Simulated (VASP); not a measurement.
Wanted: the native input for a VASP 6.6.1 run.

```
Task                   : single point
Functional             : PBE
Potentials or basis    : VASP PAW PBE potentials, release 64 (C, Rb_sv, Pd)
Cutoff                 : 520 eV
k mesh                 : 2 × 2 × 3
Occupations            : methfessel-paxton, width 0.15 eV
Spin                   : no spin polarisation
Dipole correction      : no
Further INCAR settings : LREAL = Auto; ALGO = Fast; EDIFF = 1e-06; NBANDS = 85
```

The structure of Rb8Pd4C7 (a cell with a defect) lies in POSCAR:

```
Rb8Pd4C7
1.0
    5.3968709100      9.3476546300      0.0000000000
   -5.3968720000      9.3476552500      0.0000000000
    0.0000000000      0.0000000000      5.3270700000
C Rb Pd
7 8 4
Direct
    0.0002811858     -0.0005100133      0.5003136809
    0.0001257796      0.4995643432      0.3808908086
    0.0003667566      0.4994402940      0.6203442042
    0.5003304294     -0.0006157753      0.3807370656
    0.5001884604     -0.0003851209      0.6201902735
    0.5003298181      0.4995275857      0.3810216498
    0.5001814132      0.4994646007      0.6204754208
    0.1658264208      0.1650574233      0.2839117939
    0.3335940515      0.3328433641      0.7263103357
    0.1658172063      0.6683836595      0.2838860762
    0.3313639397      0.8339449976      0.7172909310
    0.6691611046      0.1650376550      0.2837696895
    0.8346801961      0.3306330537      0.7171623425
    0.6669122540      0.6661791021      0.2746992249
    0.8346988779      0.8339384541      0.7172117130
    0.0002614051     -0.0005020002      0.0002920930
    0.0002456443      0.4994974330      0.0006256723
    0.5002562114     -0.0004967332      0.0004640450
    0.5002574059      0.4994885262      0.0007429976
```

One way to write it, as run:

INCAR

```
SYSTEM = Rb8Pd4C7
PREC     = Accurate       ! precision mode
ENCUT    = 520            ! plane-wave cutoff, eV
EDIFF    = 1E-6           ! SCF threshold, eV
ISMEAR   = 1              ! smearing method
SIGMA    = 0.15           ! smearing width, eV
LREAL    = Auto         
LASPH    = .TRUE.         ! aspherical terms in the spheres
NELM     = 80             ! most SCF steps
ALGO     = Fast           ! electronic algorithm
ISIF     = 2              ! what is computed and relaxed
LWAVE    = .FALSE.        ! write WAVECAR
LCHARG   = .FALSE.        ! write CHGCAR
GGA      = PE             ! functional
NBANDS   = 85             ! bands
```

KPOINTS

```
Automatic mesh
0
G
  2 2 3
  0 0 0
```

Potentials or basis: VASP PAW PBE potentials, release 64 (C, Rb_sv, Pd).

Command:

```bash
$ cat potpaw_PBE.64/C/POTCAR potpaw_PBE.64/Rb_sv/POTCAR potpaw_PBE.64/Pd/POTCAR > POTCAR
$ mpirun -np 1 vasp_std > vasp.out
```

It gave:

```
Pressure               : -1.2 GPa
Largest force          : 0.102 eV/Å
Band gap on the k mesh : none (metal or under the smearing width)
```

Caveat: the k mesh is coarse (spacing up to 0.39 Å⁻¹), so the values aren't converged.

It took 9 min on 1 thread of Intel(R) Xeon(R) 6975P-C (Granite Rapids), with other jobs on the host, peak memory 0.65 GiB.
